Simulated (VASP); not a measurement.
# Si (an interface model) in VASP: single point with PBE

Aim: the single point of Si (an interface model) with PBE.

Everything below comes from runs of VASP 6.6.1. Logs are shortened: lines on timing, memory, paths and dates and some standing lists are left out, and cuts for length are marked.

**1. The cell of the first run**

The cell holds layers of an interface, 42 atoms: a = 3.868 Å, b = 6.699 Å, c = 34.259 Å, α = 90.00°, β = 90.00°, γ = 106.78°.

**2. Single point, PBE**

The input, INCAR:

```
SYSTEM = Si
ALGO = Normal
EDIFF = 1E-6
ENCUT = 520
GGA = PE
ISIF = 2
ISMEAR = 0
LASPH = .TRUE.
LCHARG = .FALSE.
LREAL = Auto
LUSENCCL = .FALSE.
LWAVE = .FALSE.
NBANDS = 111
NELM = 100
PREC = Accurate
SIGMA = 0.05
```

The input, KPOINTS:

```
k-points
0
G
  8 8 1
  0 0 0
```

The input, POSCAR:

```
Si
1.0
    3.8676454502      0.0000000000      0.0000000000
   -1.9338227251      6.4137643903      0.0000000000
    0.0000000000      0.0000000000     34.2591448630
Si
42
Direct
    0.0902112730      0.1804225460      0.1828534118
    0.2721982329      0.5443964658      0.3274181585
    0.4494273771      0.8988547541      0.4623347709
    0.6362939532      0.2725879064      0.2182057756
    0.8170396247      0.6340792494      0.3644648507
    0.1511668162      0.3023336323      0.9979497963
    0.3647770267      0.7295540533      0.1314348001
    0.0002346514      0.0004693029      0.3722646220
    0.7323930006      0.4647860012      0.0335647449
    0.9096197177      0.8192394355      0.1684809556
    0.5495254299      0.0990508599      0.4064333186
    0.9185099596      0.8370199193      0.0328715919
    0.5455234572      0.0910469145      0.2776937912
    0.7245783968      0.4491567936      0.4256858204
    0.1815814143      0.3631628285      0.1236350139
    0.3633531898      0.7267063796      0.2663623403
    0.6322938966      0.2645877933      0.0894656427
    0.8184643929      0.6369287859      0.2295366557
    0.4572405406      0.9144810812      0.0702142165
    0.0916059271      0.1832118542      0.3130463107
    0.2633089221      0.5266178442      0.4630283145
    1.0306542335      0.0613084669      0.4979497963
    0.0902112730      0.1804225460      0.8130461808
    0.2721982329      0.5443964658      0.6684814340
    0.4494273771      0.8988547541      0.5335648216
    0.6362939532      0.2725879064      0.7776938169
    0.8170396247      0.6340792494      0.6314347418
    0.3647770267      0.7295540533      0.8644647924
    0.0002346514      0.0004693029      0.6236349706
    0.7323930006      0.4647860012      0.9623348477
    0.9096197177      0.8192394355      0.8274186369
    0.5495254299      0.0990508599      0.5894662740
    0.9185099596      0.8370199193      0.9630280006
    0.5455234572      0.0910469145      0.7182058014
    0.7245783968      0.4491567936      0.5702137721
    0.1815814143      0.3631628285      0.8722645786
    0.3633531898      0.7267063796      0.7295372522
    0.6322938966      0.2645877933      0.9064339499
    0.8184643929      0.6369287859      0.7663629368
    0.4572405406      0.9144810812      0.9256853760
    0.0916059271      0.1832118542      0.6828532819
    0.2633089221      0.5266178442      0.5328712781
```

Potentials or basis: VASP PAW PBE potentials, release 64 (Si).

The run is started by

```console
$ cat potpaw_PBE.64/Si/POTCAR > POTCAR
$ mpirun -np 1 vasp_std > vasp.out
```

OUTCAR:

```text
SYSTEM = Si
   EDIFF = 1E-6
   ENCUT = 520
   GGA = PE
   ISIF = 2
   ISMEAR = 0
   LASPH = .TRUE.
   LREAL = Auto
   NELM = 100
   PREC = Accurate

 ion  position               nearest neighbor table
   1  0.090  0.180  0.183-  15 2.34   4 2.36   4 2.36  10 2.37
   2  0.272  0.544  0.327-  20 2.37   5 2.38   5 2.38  16 2.40
   3  0.449  0.899  0.462-  11 2.31  21 2.39  25 2.44  22 2.51  22 2.51
   4  0.636  0.273  0.218-  13 2.35   1 2.36   1 2.36  18 2.37
   5  0.817  0.634  0.364-   8 2.37   2 2.38   2 2.38  14 2.41
   6  0.151  0.302  0.998-   9 2.51  30 2.51   9 2.51  30 2.51
   7  0.365  0.730  0.131-  15 2.37  10 2.38  10 2.38  19 2.41
   8  0.000  0.000  0.372-  20 2.34  11 2.35  11 2.35   5 2.37
   9  0.732  0.465  0.034-  17 2.31  12 2.39  30 2.44   6 2.51   6 2.51
  10  0.910  0.819  0.168-   1 2.37   7 2.38   7 2.38  18 2.40
  11  0.550  0.099  0.406-   3 2.31  14 2.34   8 2.35   8 2.35
  12  0.919  0.837  0.033-  19 2.37  19 2.37   9 2.39  33 2.39
  13  0.546  0.091  0.278-   4 2.35  20 2.36  20 2.36  16 2.37
  14  0.725  0.449  0.426-  11 2.34  21 2.37  21 2.37   5 2.41
  15  0.182  0.363  0.124-   1 2.34  17 2.35  17 2.35   7 2.37
  16  0.363  0.727  0.266-  13 2.37  18 2.38  18 2.38   2 2.40
  17  0.632  0.265  0.089-   9 2.31  19 2.34  15 2.35  15 2.35
[... 11 lines left out ...]
  29  0.000  0.000  0.624-  41 2.34  32 2.35  32 2.35  27 2.37
  30  0.732  0.465  0.962-  38 2.31  33 2.39   9 2.44   6 2.51   6 2.51
  31  0.910  0.819  0.827-  23 2.37  28 2.38  28 2.38  39 2.40
  32  0.550  0.099  0.589-  25 2.31  35 2.34  29 2.35  29 2.35
  33  0.919  0.837  0.963-  40 2.37  40 2.37  30 2.39  12 2.39
  34  0.546  0.091  0.718-  26 2.35  41 2.36  41 2.36  37 2.37
  35  0.725  0.449  0.570-  32 2.34  42 2.37  42 2.37  27 2.41
  36  0.182  0.363  0.872-  23 2.34  38 2.35  38 2.35  28 2.37
  37  0.363  0.727  0.730-  34 2.37  39 2.38  39 2.38  24 2.40
  38  0.632  0.265  0.906-  30 2.31  40 2.34  36 2.35  36 2.35
  39  0.818  0.637  0.766-  26 2.37  37 2.38  37 2.38  31 2.40
  40  0.457  0.914  0.926-  38 2.34  33 2.37  33 2.37  28 2.41
  41  0.092  0.183  0.683-  29 2.34  34 2.36  34 2.36  24 2.37
  42  0.263  0.527  0.533-  35 2.37  35 2.37  25 2.39  21 2.39

  LATTYP: Found a base centered orthorhombic cell.
 ALAT       =     3.8676454502
 B/A-ratio  =     3.3166247904
 C/A-ratio  =     8.8578814434

  Lattice vectors:

 A1 = (   1.9338227251,  -6.4137643903,   0.0000000000)
 A2 = (   1.9338227251,   6.4137643903,   0.0000000000)
 A3 = (   0.0000000000,   0.0000000000,  34.2591448630)

Analysis of symmetry for initial positions (statically):
=====================================================================
 Subroutine PRICEL returns:
 Original cell was already a primitive cell.

 Routine SETGRP: Setting up the symmetry group for a
 base centered orthorhombic supercell.

 Subroutine GETGRP returns: Found  8 space group operations
 (whereof  2 operations were pure point group operations)
 out of a pool of  8 trial point group operations.

The static configuration has the point symmetry C_1h.
 The point group associated with its full space group is D_2h.

Analysis of symmetry for dynamics (positions and initial velocities):
=====================================================================
 Subroutine PRICEL returns:
 Original cell was already a primitive cell.

 Routine SETGRP: Setting up the symmetry group for a
 base centered orthorhombic supercell.

 Subroutine GETGRP returns: Found  8 space group operations
 (whereof  2 operations were pure point group operations)
 out of a pool of  8 trial point group operations.

The dynamic configuration has the point symmetry C_1h.
 The point group associated with its full space group is D_2h.

 Subroutine INISYM returns: Found  8 space group operations
 (whereof  2 operations are pure point group operations),
 and found     1 'primitive' translations

----------------------------------------------------------------------------------------

                                     Primitive cell

  volume of cell :     849.8381

  direct lattice vectors                    reciprocal lattice vectors
     3.867645450  0.000000000  0.000000000     0.258555241  0.077957338 -0.000000000
    -1.933822725  6.413764390  0.000000000     0.000000000  0.155914676  0.000000000
     0.000000000  0.000000000 34.259144863     0.000000000 -0.000000000  0.029189287

  length of vectors
     3.867645450  6.698958425 34.259144863     0.270052141  0.155914676  0.029189287

  position of ions in fractional coordinates (direct lattice)
     0.090211273  0.180422546  0.182853412
     0.272198233  0.544396466  0.327418159
     0.449427377  0.898854754  0.462334771
     0.636293953  0.272587906  0.218205776
     0.817039625  0.634079249  0.364464851
     0.151166816  0.302333632  0.997949796
[... 34 lines left out ...]
     0.091605927  0.183211854  0.682853282
     0.263308922  0.526617844  0.532871278

  ion indices of the primitive-cell ions
   primitive index   ion index
                 1           1
                 2           2
                 3           3
                 4           4
                 5           5
                 6           6
[... 34 lines left out ...]
                41          41
                42          42

----------------------------------------------------------------------------------------

 KPOINTS: k-points

Automatic generation of k-mesh.
 Grid dimensions read from file:
 generate k-points for:    8    8    1

 Generating k-lattice:

  Cartesian coordinates                     Fractional coordinates (reciprocal lattice)
     0.032319405  0.009744667 -0.000000000     0.125000000 -0.000000000  0.000000000
     0.000000000  0.019489335  0.000000000     0.000000000  0.125000000  0.000000000
     0.000000000 -0.000000000  0.029189287     0.000000000  0.000000000  1.000000000

  Length of vectors
     0.033756518  0.019489335  0.029189287

  Shift w.r.t. Gamma in fractional coordinates (k-lattice)
     0.000000000  0.000000000  0.000000000

 Subroutine IBZKPT returns following result:
 ===========================================

 Found     21 irreducible k-points:

 Following reciprocal coordinates:
            Coordinates               Weight
  0.000000  0.000000  0.000000      1.000000
  0.125000  0.000000  0.000000      4.000000
  0.250000  0.000000  0.000000      4.000000
  0.375000  0.000000  0.000000      4.000000
  0.500000  0.000000  0.000000      2.000000
  0.000000  0.125000  0.000000      2.000000
[... 13 lines left out ...]
  0.250000  0.375000  0.000000      2.000000
  0.000000  0.500000  0.000000      1.000000
   k-points           NKPTS =     21   k-points in BZ     NKDIM =     21   number of bands    NBANDS=    111
   number of dos      NEDOS =    301   number of ions     NIONS =     42
   total plane-waves  NPLWV = 384000
   dimension x,y,z NGX =    30 NGY =   50 NGZ =  256
   dimension x,y,z NGXF=    60 NGYF=  100 NGZF=  512
   ions per type =              42
   NGX,Y,Z   is equivalent  to a cutoff of  12.90, 12.41, 12.42 a.u.
   NGXF,Y,Z  is equivalent  to a cutoff of  25.79, 24.82, 24.85 a.u.
 SYSTEM =  Si
   PREC   = accura    normal or accurate (medium, high low for compatibility)
   ISTART =      0    job   : 0-new  1-cont  2-samecut
   ICHARG =      2    charge: 1-file 2-atom 10-const
   ISPIN  =      1    spin polarized calculation?
   LNONCOLLINEAR =      F non collinear calculations
   LSORBIT =      F    spin-orbit coupling
   LASPH  =      T    aspherical Exc in radial PAW
   ENCUT  =  520.0 eV  38.22 Ry    6.18 a.u.   7.19 12.46 63.70*2*pi/ulx,y,z
   NELM   =    100;   NELMIN=  2; NELMDL= -5     # of ELM steps
   EDIFF  = 0.1E-05   stopping-criterion for ELM
   LREAL  =      T    real-space projection
   EDIFFG = 0.1E-04   stopping-criterion for IOM
   NSW    =      0    number of steps for IOM
   IBRION =     -1    ionic relax: 0-MD 1-quasi-New 2-CG
   NFREE  =      0    steps in history (QN), initial steepest desc. (CG)
   ISIF   =      2    stress and relaxation
   ISYM   =      2    0-nonsym 1-usesym 2-fastsym
   POTIM  = 0.5000    time-step for ionic-motion
   TEBEG  =    0.0;   TEEND  =   0.0 temperature during run
   PSTRESS=    0.0 pullay stress
   NELECT =     168.0000    total number of electrons
   NUPDOWN=      -1.0000    fix difference up-down
   EMIN   =  10.00;   EMAX   =-10.00  energy-range for DOS
   EFERMI =   0.00;   METHOD = LEGACY
   ISMEAR =     0;   SIGMA  =   0.05  broadening in eV -4-tet -1-fermi 0-gaus
   EFERMI_NEDOS =   21; number of points for ismear=-14 and -15
   IALGO  =     38    algorithm
   IMIX   =      4    mixing-type and parameters
     AMIX     =   0.40;   BMIX     =  1.00
     AMIX_MAG =   1.60;   BMIX_MAG =  1.00
  volume/ion in A,a.u.               =      20.23       136.55
  Fermi-wavevector in a.u.,A,eV,Ry     =   0.953672  1.802179 12.374376  0.909491
  Thomas-Fermi vector in A             =   2.082349
   LORBIT       =      0    0 simple, 1 ext, 2 COOP (PROOUT), +10 PAW based schemes
   GGA     = PE    functional components
   LHFCALC =     F    Hartree Fock is set to
   AEXX    =    0.0000 exact exchange contribution
   IVDW    =     0    specifies the selected vdW correction
   LEPSILON=     F    determine dielectric tensor
   LRPA    =     F    only Hartree local field effects (RPA)
 non-spin polarized calculation
 Gauss-broadening in eV      SIGMA  =   0.05
  energy-cutoff  :      520.00
  volume of cell :      849.84
 maximum number of plane-waves:     22950
 NGX is ok and might be reduce to    30
   NGX = 15   NGY = 25   NGZ =127

 number of electron     167.9999999 magnetization

 Free energy of the ion-electron system (eV)
  ---------------------------------------------------
  ext. energy  EPLUGINS =         0.00000000
  ---------------------------------------------------
  free energy    TOTEN  =      -223.25572745 eV

  energy without entropy =     -223.24876262  energy(sigma->0) =     -223.25224503

 E-fermi :   6.3138     XC(G=0):  -9.3979

 val. band max:        6.2974358249   @ k =   0.5000   0.0000   0.0000
 cond. band min:       6.3214271210   @ k =   0.5000   0.1250   0.0000
 fundamental gap:      0.0239912961
 Fermi energy:         6.3138319708

 k-point     1 :       0.0000    0.0000    0.0000
  band No.  band energies     occupation
      1      -6.2692      2.00000
      2      -6.2258      2.00000
      3      -6.0380      2.00000
      4      -5.8228      2.00000
      5      -5.7412      2.00000
      6      -5.3040      2.00000
[... 2068 lines left out ...]
     95       7.2543      0.00000
     96       7.3856      0.00000
 [bands above 96 left out]

------------------------ aborting loop because EDIFF is reached ----------------------------------------

  FORCE on cell =-STRESS in cart. coord.  units (eV):
  Direction    XX          YY          ZZ          XY          YZ          ZX
  --------------------------------------------------------------------------------------
  -------------------------------------------------------------------------------------
  Total       -2.8175270      5.0143411     -0.5744548     -0.0000000      0.0000000      0.0000000
  in kB       -5.3118095      9.4534053     -1.0830046     -0.0000000      0.0000000      0.0000000
  external PRESSURE =       1.0195304 kB  Pullay stress =       0.0000000 kB

 VOLUME and BASIS-vectors are now :
 -----------------------------------------------------------------------------
  energy-cutoff  :      520.00
  volume of cell :      849.84
      direct lattice vectors                 reciprocal lattice vectors
     3.867645450  0.000000000  0.000000000     0.258555241  0.077957338 -0.000000000
    -1.933822725  6.413764390  0.000000000     0.000000000  0.155914676  0.000000000
     0.000000000  0.000000000 34.259144863     0.000000000 -0.000000000  0.029189287

 POSITION                                       TOTAL-FORCE (eV/Angst)
 -----------------------------------------------------------------------------------
      0.00000      1.15719      6.26440        -0.000000      0.000312      0.001282
      0.00000      3.49163     11.21707        -0.000000     -0.001209     -0.001515
      0.00000      5.76504     15.83919         0.000000      0.007661      0.006392
      1.93382      1.74831      7.47554         0.000000     -0.002182      0.002393
      1.93382      4.06683     12.48625        -0.000000      0.001746      0.002254
      0.00000      1.93910     34.18891         0.000000      0.008891     -0.000000
[... 34 lines left out ...]
     -0.00000      1.17508     23.39397         0.000000     -0.000312      0.001282
      0.00000      3.37760     18.25571        -0.000000      0.001513      0.002162
 -----------------------------------------------------------------------------------
    total drift:                               -0.000001      0.002547      0.010888

  FREE ENERGIE OF THE ION-ELECTRON SYSTEM (eV)
  ---------------------------------------------------
  free  energy   TOTEN  =      -223.2557274486 eV

  energy  without entropy=     -223.2487626202  energy(sigma->0) =     -223.25224503
```

Run time: 6 min. Hardware: 1 × NVIDIA H100 80GB with 1 thread of AMD EPYC 7R13 (Zen 3), shared host; peak memory 2.3 GiB.

Results:

```
Free energy            : -223.2557 eV
Pressure               : 0.1 GPa
Largest force          : 0.010 eV/Å
Band gap on the k mesh : zero (bands 84 and 85 overlap by 0.37 eV)
```

Forces in eV/Å, atoms in the order of the input:
```
Si   0.000  0.000  0.001
Si   0.000 -0.001 -0.002
Si   0.000  0.008  0.006
Si   0.000 -0.002  0.002
Si   0.000  0.002  0.002
Si   0.000  0.009  0.000
Si   0.000 -0.002 -0.002
Si   0.000  0.000  0.001
Si   0.000 -0.008 -0.006
Si   0.000  0.001  0.002
Si   0.000 -0.002  0.002
Si   0.000 -0.002  0.002
Si   0.000  0.002 -0.002
Si   0.000 -0.002  0.000
Si   0.000  0.000 -0.001
Si   0.000  0.000  0.000
Si   0.000  0.002 -0.002
Si   0.000  0.000  0.000
Si   0.000  0.002  0.000
Si   0.000  0.000 -0.001
Si   0.000  0.002 -0.002
Si   0.000 -0.009  0.000
Si   0.000  0.000 -0.001
Si   0.000 -0.001  0.002
Si   0.000  0.008 -0.006
Si   0.000 -0.002 -0.002
Si   0.000  0.002 -0.002
Si   0.000 -0.002  0.002
Si   0.000  0.000 -0.001
Si   0.000 -0.008  0.006
Si   0.000  0.001 -0.002
Si   0.000 -0.002 -0.002
Si   0.000 -0.002 -0.002
Si   0.000  0.002  0.002
Si   0.000 -0.002  0.000
Si   0.000  0.000  0.001
Si   0.000  0.000  0.000
Si   0.000  0.002  0.002
Si   0.000  0.000  0.000
Si   0.000  0.002  0.000
Si   0.000  0.000  0.001
Si   0.000  0.002  0.002
```

The gap in the log of VASP goes by the Fermi energy; the results here count the filled bands.